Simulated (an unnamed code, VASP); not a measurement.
**LiBr (Fm-3m) in two plane-wave programs**

One calculation is typed for both programs; each brings its own data sets. How far apart do they land? The cell is taken from a series of runs on this material, whose earlier steps may have relaxed, scaled, displaced or heated it; both programs get it as it stands.

Calculated with the unnamed code; plane waves, with VASP 6.6.1 beside it; PBE.

## 1. The starting structure

The structure is cubic, space group Fm-3m (No. 225). The conventional cell has a = 5.445 Å, b = 5.445 Å, c = 5.445 Å, α = 90.00°, β = 90.00°, γ = 90.00°. Nearest to Li lie 6 Br at 2.72 Å. Br has 6 Li at 2.72 Å nearest. Farther neighbours and most contacts between anions are not listed.

Structure file:

```cif
data_structure
_symmetry_space_group_name_H-M 'P 1'
_symmetry_Int_Tables_number 1
_cell_length_a 3.8505
_cell_length_b 3.8505
_cell_length_c 3.8505
_cell_angle_alpha 60.000
_cell_angle_beta 60.000
_cell_angle_gamma 60.000
_cell_volume 40.37
loop_
_atom_site_label
_atom_site_type_symbol
_atom_site_fract_x
_atom_site_fract_y
_atom_site_fract_z
_atom_site_occupancy
Li1 Li 0.00000 0.00000 0.00000 1
Br2 Br 0.50000 0.50000 0.50000 1
```

## 2. VASP: relaxation of cell and atoms, PBE

The relaxed volume is the usual yardstick between codes: in a stiff, nearly cubic crystal its relative difference is about their pressure difference at one cell divided by the bulk modulus.

Lines of VASP's logs that name or quote its potential files are left out.

INCAR

```
SYSTEM = LiBr
ALGO     = Normal         ! electronic algorithm
EDIFF    = 1E-6           ! SCF threshold, eV
EDIFFG   = -0.005         ! ionic threshold
ENCUT    = 600            ! plane-wave cutoff, eV
GGA      = PE             ! functional
IBRION   = 2              ! ionic algorithm
ISIF     = 3              ! what is computed and relaxed
ISMEAR   = 0              ! smearing method
LASPH    = .True.         ! aspherical terms in the spheres
LCHARG   = .False.        ! write CHGCAR
LREAL    = .False.        ! projectors in reciprocal space
LWAVE    = .False.        ! write WAVECAR
NELM     = 80             ! most SCF steps
NSW      = 80             ! ionic steps
PREC     = Accurate       ! precision mode
SIGMA    = 0.01           ! smearing width, eV
```

POSCAR

```
LiBr
1.0
    0.0000000000      2.7226906000      2.7226906000
    2.7226906000      0.0000000000      2.7226906000
    2.7226906000      2.7226906000      0.0000000000
Li Br
1 1
Direct
    0.0000000000      0.0000000000      0.0000000000
    0.5000000000      0.5000000000      0.5000000000
```

KPOINTS

```
k-points
0
Gamma
  9 9 9
  0 0 0
```

Potentials, in the order of the species: Li_sv and Br (PBE family, release 64).

Launch:

```bash
> mpirun -np 1 vasp_std > vasp.out
```

Numbers of over 12 decimals in the logs are rounded to 6 here.

Log:

```text
[banner, memory and clock lines left out]
POSCAR found type information on POSCAR LiBr
 POSCAR found :  2 types and       2 ions
 LDA part: xc-table for (Slater+PW92), standard interpolation
 POSCAR, INCAR and KPOINTS ok, starting setup
 FFT: planning ... GRIDC
 FFT: planning ... GRID_SOFT
 FFT: planning ... GRID
 WAVECAR not read
 entering main loop
N       E                     dE             d eps       ncg     rms          rms(c)
DAV:   1     0.429866731189E+02    0.42987E+02   -0.45071E+03   630   0.112E+03
DAV:   2    -0.469413029080E+01   -0.47681E+02   -0.46253E+02   925   0.158E+02
DAV:   3    -0.662747306238E+01   -0.19333E+01   -0.19313E+01   752   0.377E+01
DAV:   4    -0.666527375053E+01   -0.37801E-01   -0.37752E-01   964   0.502E+00
DAV:   5    -0.666564825349E+01   -0.37450E-03   -0.37449E-03   792   0.478E-01    0.198E+00
DAV:   6    -0.663473727518E+01    0.30911E-01   -0.67680E-02   740   0.152E+00    0.122E+00
DAV:   7    -0.663708107326E+01   -0.23438E-02   -0.44298E-02   883   0.138E+00    0.433E-01
DAV:   8    -0.663935211404E+01   -0.22710E-02   -0.51863E-03   690   0.591E-01    0.592E-02
DAV:   9    -0.663936274482E+01   -0.10631E-04   -0.13347E-04   854   0.111E-01    0.249E-02
DAV:  10    -0.663938839762E+01   -0.25653E-04   -0.52632E-05   685   0.643E-02    0.971E-03
DAV:  11    -0.663939295076E+01   -0.45531E-05   -0.31893E-06   921   0.150E-02    0.573E-03
DAV:  12    -0.663939303461E+01   -0.83848E-07   -0.32076E-07   463   0.506E-03
   1 F= -.66393930E+01 E0= -.66393930E+01  d E =-.663939E+01
[...]
2 F= -.66423466E+01 E0= -.66423466E+01  d E =-.295356E-02
[...]
3 F= -.66432663E+01 E0= -.66432663E+01  d E =-.387330E-02
       N       E                     dE             d eps       ncg     rms          rms(c)
DAV:   1    -0.664346637935E+01   -0.20067E-03   -0.35911E-03   631   0.411E-01    0.726E-02
DAV:   2    -0.664330589312E+01    0.16049E-03   -0.35491E-04   790   0.129E-01    0.331E-02
DAV:   3    -0.664327898426E+01    0.26909E-04   -0.11155E-04   655   0.614E-02    0.144E-02
DAV:   4    -0.664328040578E+01   -0.14215E-05   -0.24965E-06   770   0.139E-02    0.402E-03
DAV:   5    -0.664328126838E+01   -0.86261E-06   -0.24164E-07   333   0.469E-03
   4 F= -.66432813E+01 E0= -.66432813E+01  d E =-.388823E-02
[... lines that VASP prints between these steps are left out, but for these:]
 ZBRENT: interpolating
 reached required accuracy - stopping structural energy minimisation
```

Hardware: 1 MPI rank of an x86-64 processor (model not recorded), shared host.

Parts of OUTCAR (step 2):

```text
 ion  position               nearest neighbor table
   1  0.000  0.000  0.000-
   2  0.500  0.500  0.500-

----------------------------------------------------------------------------------------

  volume of cell :      40.3669

  direct lattice vectors                    reciprocal lattice vectors
     0.000000000  2.722690600  2.722690600    -0.183641872  0.183641872  0.183641872
     2.722690600  0.000000000  2.722690600     0.183641872 -0.183641872  0.183641872
     2.722690600  2.722690600  0.000000000     0.183641872  0.183641872 -0.183641872

 Following reciprocal coordinates:
            Coordinates               Weight
  0.000000  0.000000  0.000000      1.000000
  0.111111  0.000000  0.000000      8.000000
  0.222222  0.000000  0.000000      8.000000
  0.333333  0.000000  0.000000      8.000000
  0.444444  0.000000  0.000000      8.000000
  0.111111  0.111111  0.000000      6.000000
  0.222222  0.111111  0.000000     24.000000
  0.333333  0.111111  0.000000     24.000000
  0.444444  0.111111  0.000000     24.000000
 -0.444444  0.111111  0.000000     24.000000
 -0.333333  0.111111  0.000000     24.000000
 -0.222222  0.111111  0.000000     24.000000
 -0.111111  0.111111  0.000000     12.000000
  0.222222  0.222222  0.000000      6.000000
  0.333333  0.222222  0.000000     24.000000
  0.444444  0.222222  0.000000     24.000000
 -0.444444  0.222222  0.000000     24.000000
 -0.333333  0.222222  0.000000     24.000000
 -0.222222  0.222222  0.000000     12.000000
  0.333333  0.333333  0.000000      6.000000
  0.444444  0.333333  0.000000     24.000000
 -0.444444  0.333333  0.000000     24.000000
 -0.333333  0.333333  0.000000     12.000000
  0.444444  0.444444  0.000000      6.000000
 [... further k-points ...]
   k-points           NKPTS =     35   k-points in BZ     NKDIM =     35   number of bands    NBANDS=      9
   number of dos      NEDOS =    301   number of ions     NIONS =      2
   total plane-waves  NPLWV =  32768
   dimension x,y,z NGX =    32 NGY =   32 NGZ =   32
[...]
1     -44.1182      2.00000
      2     -12.6791      2.00000
      3      -2.5055      2.00000
      4       0.0373      2.00000
      5       0.0373      2.00000
      6       5.9455      0.00000
      7       8.4494      0.00000
      8       8.4495      0.00000
      9      11.8552      0.00000

 k-point     6 :       0.1111    0.1111    0.0000
  band No.  band energies     occupation
      1     -44.1190      2.00000
      2     -13.0635      2.00000
      3      -0.1416      2.00000
      4       0.1366      2.00000
      5       0.1366      2.00000
      6       5.8664      0.00000
      7       9.9757      0.00000
      8      10.3577      0.00000
      9      10.8209      0.00000

 k-point     7 :       0.2222    0.1111    0.0000
  band No.  band energies     occupation
      1     -44.1188      2.00000
      2     -12.9580      2.00000
      3      -0.8778      2.00000
      4      -0.0065      2.00000
      5       0.0681      2.00000
      6       6.5474      0.00000
      7       9.3183      0.00000
      8       9.4178      0.00000
      9      10.5104      0.00000

 k-point     8 :       0.3333    0.1111    0.0000
  band No.  band energies     occupation
      1     -44.1184      2.00000
      2     -12.8058      2.00000
      3      -1.7358      2.00000
      4      -0.1051      2.00000
      5      -0.0662      2.00000
      6       6.7321      0.00000
      7       8.6025      0.00000
      8       9.6788      0.00000
      9       9.8717      0.00000

 [... further k-points ...]

------------------------ aborting loop because EDIFF is reached ----------------------------------------

  FORCE on cell =-STRESS in cart. coord.  units (eV):
  Direction    XX          YY          ZZ          XY          YZ          ZX
  --------------------------------------------------------------------------------------
  augment    12.95838    12.95838    12.95838     0.00006     0.00006     0.00006
  -------------------------------------------------------------------------------------
  Total       -0.0003351     -0.0003351     -0.0003351     -0.0000000      0.0000000     -0.0000000
  in kB       -0.0128584     -0.0128584     -0.0128584     -0.0000000      0.0000000     -0.0000000
  external PRESSURE =      -0.0128584 kB  Pullay stress =       0.0000000 kB

 VOLUME and BASIS-vectors are now :
 -----------------------------------------------------------------------------
  energy-cutoff  :      600.00
  volume of cell :       41.75
      direct lattice vectors                 reciprocal lattice vectors
    -0.000000000  2.753408759  2.753408759    -0.181593088  0.181593088  0.181593088
     2.753408759 -0.000000000  2.753408759     0.181593088 -0.181593088  0.181593088
     2.753408759  2.753408759 -0.000000000     0.181593088  0.181593088 -0.181593088

 POSITION                                       TOTAL-FORCE (eV/Angst)
 -----------------------------------------------------------------------------------
      0.00000      0.00000      0.00000        -0.000000     -0.000000     -0.000000
      2.75341      2.75341      2.75341         0.000000      0.000000      0.000000
 -----------------------------------------------------------------------------------
    total drift:                                0.000000     -0.000000      0.000000

  FREE ENERGIE OF THE ION-ELECTRON SYSTEM (eV)
  ---------------------------------------------------
  free  energy   TOTEN  =        -6.6432812684 eV

  energy  without entropy=       -6.6432812684  energy(sigma->0) =       -6.64328127

 reached required accuracy - stopping structural energy minimisation

[... 16 further parts left out ...]
```

CONTCAR:

```
LiBr
   1.00000000000000
    -0.0000000000000000    2.7534087586301785    2.7534087586301785
     2.7534087586301785   -0.0000000000000000    2.7534087586301785
     2.7534087586301785    2.7534087586301785   -0.0000000000000000
  Li              Br
     1     1
Direct
     0.0000000000000000    0.0000000000000000    0.0000000000000000
     0.5000000000000000    0.5000000000000000    0.5000000000000000
```

## 3. The unnamed code: relaxation of cell and atoms, PBE

The unnamed code runs on its default PAW (the set named soft_2) files.

The same cell, functional and mesh now go to the unnamed code.

input.yaml

```yaml
crystal:
  lattice:
    - [0.0, 2.7226906, 2.7226906]
    - [2.7226906, 0.0, 2.7226906]
    - [2.7226906, 2.7226906, 0.0]
  atoms:
    - { symbol: Li, position: [0.0, 0.0, 0.0] }
    - { symbol: Br, position: [0.5, 0.5, 0.5] }
basis:
  ecutwfc: 420
  xc_grid: 2
hamiltonian:
  xc: pbe
kpoints:
  mp_grid: { grid: [9, 9, 9] }
scf:
  occupations: { method: fixed }
  max_iter: 100
relax:
  f_tol: 0.005
  max_steps: 60
  cell: {}
output:
  forces: true
  stress: true
checkpoint:
  write: "../cell.run"
  compress: false
  write_wavefunctions: false
  write_every: 100000
```

Launch:

```bash
> dft run input.yaml --threads 4 --pin off --max-ram 7536MiB --backend cpu --events-out ev --progress --plain --runs-dir out
```

Log:

```text
Engine: dft, x86_64-unknown-linux-gnu
Pseudopotentials: kind: paw
Pseudopotential: Li, paw, valence charge 3, recommended cutoff 420 eV (normal), Li.paw
Pseudopotential: Br, paw, valence charge 7, recommended cutoff 420 eV (normal), Br.paw
Functional definition: PBE
  parameter kappa = 0.804
  parameter beta = 0.066725
  exchange = pbe_x(kappa = kappa, mu = beta*pi^2/3)
  correlation = pbe_c(beta = beta)
Crystal: 2 atoms, lattice volume = 40.367 Å³
Basis set: ecut = 420 eV, 749 PW (Γ), exchange–correlation on 54×54×54 points (8 copies of the dense FFT grid, shifted against one another)
Bands: 9, of which v1, the nominal top of the filled ones, is band 5 counted from 1 (4 counted from 0)
Symmetry: 48 space group operations
Space group: Fm-3m (ITA 225), of the structure as read, at distance tolerance 3.4e-5 Å
k-points: 35 of 729
Non-local potential: Li, projectors of the file, l = 0: 3, l = 1: 2, l = 2: 1
Non-local potential: Br, projectors of the file, l = 0: 2, l = 1: 2, l = 2: 2
PAW form: soft (Blöchl's): semilocal exchange-correlation on the pseudo side does not see the compensation charge
PAW one-centre angular grid: Li, 110 points (default); XC on 64 Gauss nodes
PAW one-centre angular grid: Br, 110 points (default); XC on 64 Gauss nodes
Initial density: superposition of atomic densities (neutral atoms: chi_scale 0, normalization atom), corrected by the library's trained network
Initial wavefunctions: pseudopotential atomic-orbital guess
Functional: x = pbe(κ = 0.804, μ = 0.219515), c = pbe(β = 0.066725)
SCF iter   1: F=—  HF=-2990.954982 eV  |F-HF|=—  |Δ(HF+E_count)|=         —  Δρ=4.41e-4  dr2=1.33e-4  ethr=1.77e-3  ⟨swp⟩=5.6  Hψ=1963  notcnv=0  defer=61
preconditioner: auto → none  [insulator: Δε(μ)=5.071 eV  Ē_g=13.071 eV  n_scr=8 (ndim 8)  ℏωp=16.5 eV  f_vac=0.000  ε∞_Penn≈2.6]
SCF iter   2: F=—  HF=-2990.954975 eV  |F-HF|=—  |Δ(HF+E_count)|=   6.84e-6  Δρ=1.20e-4  dr2=5.67e-6  ethr=1.33e-6  ⟨swp⟩=2.9  Hψ=893  notcnv=0  defer=67
SCF iter   3: F=—  HF=-2990.954986 eV  |F-HF|=—  |Δ(HF+E_count)|=   1.08e-5  Δρ=4.37e-5  dr2=3.76e-7  ethr=5.67e-8  ⟨swp⟩=2.3  Hψ=466  notcnv=0  defer=61
iter 4 did not close the SCF: its close was put off for the readings that it lacked (scf_convergence_deferred on its scf_iter line)
SCF iter   4: F=-2990.954986 eV  HF=-2990.954986 eV  |F-HF|=2.93e-9  |Δ(HF+E_count)|=   5.50e-7  Δρ=3.56e-6  dr2=7.56e-9  ethr=3.76e-9  ⟨swp⟩=2.0  Hψ=490  notcnv=0  defer=64
iter 5 did not close the SCF: its close was put off for the readings that it lacked (scf_convergence_deferred on its scf_iter line)
SCF iter   5: F=-2990.954986 eV  HF=-2990.954986 eV  |F-HF|=1.15e-10  |Δ(HF+E_count)|=  2.94e-10  Δρ=1.03e-6  dr2=3.69e-10  ethr=7.56e-11  ⟨swp⟩=2.0  Hψ=455  notcnv=0  defer=64
SCF iter   6: F=-2990.954986 eV  HF=-2990.954986 eV  |F-HF|=2.27e-12  |Δ(HF+E_count)|=  1.18e-11  Δρ=8.06e-8  dr2=1.91e-12  ethr=3.69e-12  ⟨swp⟩=1.2  Hψ=902  notcnv=0
SCF 1 converged in 6 iterations: F = -2990.954986 eV  dr2 = 1.91e-12
  greatest PAW one-centre occupation: 1.000 electrons in one spin orbital (limit 2), on the Li atom at site 0 (counted from 0), in its partial waves of l = 0
relax step   1: F+E_penalty+E_count = -2990.95498615 eV  Δ(F+E_penalty+E_count) = +0.000e0 eV  max|allowed force component| = 3.616e-30 eV/Å  Δτ_max = 0.0000 Å  P = +1.000 GPa  Ω = 40.367 Å³  (6 SCF iters, dr2 threshold 1.00e-7 eV, accepted)
[...]
relax step   2: F+E_penalty+E_count = -2990.95938014 eV  Δ(F+E_penalty+E_count) = -4.394e-3 eV  max|allowed force component| = 5.423e-31 eV/Å  Δτ_max = 0.0000 Å  P = +0.031 GPa  Ω = 41.796 Å³  energy of the carried Pulay correction = -7.047e-5 eV  (4 SCF iters, dr2 threshold 2.00e-7 eV, accepted)
[...]
relax step   3: F+E_penalty+E_count = -2990.95944299 eV  Δ(F+E_penalty+E_count) = -6.284e-5 eV  max|allowed force component| = 8.957e-31 eV/Å  Δτ_max = 0.0000 Å  P = +0.029 GPa  Ω = 41.796 Å³  stress off target by 2.90e-2 GPa  SCF on the basis re-selected at this cell (its energy is not comparable with the rows above)  (5 SCF iters)
basis re-selected at this cell: Δ(F+E_penalty+E_count) = -6.284e-5 eV, ΔP = -0.002 GPa vs the last step (what re-selecting the basis moved, of the pressure what is left beyond the Pulay correction that the steps carried, after the strain that the cell walked since its last selection, with what the two solves' SCF thresholds leave and, on support functions, any second-order correction that the steps lacked; it is no m [...]
SCF converged after 5 iterations
Free energy (F): -2990.959443 eV
Harris-Foulkes:  -2990.959443 eV  (|F-HF|=7.00e-11)
Internal energy: -2990.959443 eV  (E = F + TS)
E sigma→0 (E₀):  -2990.959443 eV
Fermi energy:    2.004415 eV
--- Per-component energies (eV) ---
  E_band       = -102.462954
  E_kinetic    = 155.569845
  E_local      = -312.934584  (includes V_loc(G=0)·N_el)
  E_nonlocal   = 37.100432
  E_hartree    = 80.211635
  E_xc         = -275.918117
  E_vxc        = -118.280325  (∫ρ·V_xc dr)
  E_paw        = -2267.624872  (= ΣΔE_a)
  E_vpaw       = -24.341605  (= ΣTr[D̂ρ^β])
  E_aug_tail   = 0.000000  (compensation charges beyond the density's cutoff)
  E_ewald      = -407.363783
  E_smearing   = -0.000000  (= −TS)
  E_closure    = 0.000000  (closes the sum)
  Σ components = -2990.959443   (vs F -2990.959443, Δ=0.00e0)
--- Forces (eV/Å), atoms counted from 1 ---
  atom   1  Li    -0.00000000     0.00000000     0.00000000
  atom   2  Br     0.00000000    -0.00000000    -0.00000000
  max |Σ_I F_I| component: 1.63e-30 eV/Å
--- Stress (GPa, compression-positive) ---
        0.029043      -0.000000      -0.000000
       -0.000000       0.029043      -0.000000
       -0.000000      -0.000000       0.029043
  P = ⅓ Tr σ = 0.0290 GPa (0.290 kbar)
--- Relaxed structure (2 steps of the walk, 2 accepted, 1 SCFs on fresh bases) ---
  F+E_penalty+E_count = -2990.95944299 eV   max|allowed force component| = 8.957e-31 eV/Å   (the final SCF, on the basis selected at the relaxed cell)
  cell:  # Å, volume = 41.7956 Å³
    - [0, 2.754440, 2.754440]
    - [2.754440, 0, 2.754440]
    - [2.754440, 2.754440, 0]
  atoms:
    - { symbol: Li, position: [0, 0, 0] }
    - { symbol: Br, position: [0.5, 0.5, 0.5] }
```

The job ended after 0.5 s (4 threads of Intel Xeon 6975P-C (Granite Rapids), shared host; peak memory 0.36 GiB).

## 4. Side by side

Known differences besides the potentials themselves: fixed occupations in the unnamed code, narrow Gaussian smearing in VASP; the cutoff is 420 eV in the unnamed code and 600 eV in VASP; the unnamed code adds a Pulay correction to the stress that steers its cell, VASP none. Total energies have different zeros and are not compared.

The two programs side by side:

| quantity | unnamed code | VASP | difference |
| --- | --- | --- | --- |
| volume (Å³) | 41.80 | 41.75 | +0.11 % |
| edge a after relaxation, in the typed setting (Å) | 3.895 | 3.894 | +0.04 % |

## 5. What came out

```
difference in volume (relaxation of cell and atoms, PBE) : 0.11 %
```

**Reading.** The difference in volume is 0.11 % (relaxation of cell and atoms, PBE), within the 1.2 % picked in this series as the mark of a large difference, as far as the stopping tolerances let one tell. How closely two codes agree says nothing of how well the functional describes the real material.

[Lines on the potential files, build, host, timing and source positions are cut from VASP's logs without a mark.]

[Logs are printed without paths, hosts, clocks, repeated set-up lines and the standing remarks that a program may print on its own settings, such as how far it seeks lower states.]

[Hosts, paths, dates, database ids (printed as entryN), source tags and the programs' standing remarks are cut or masked in the printed files.]

[VASP runs that did not converge can be left out without a line of their own.]
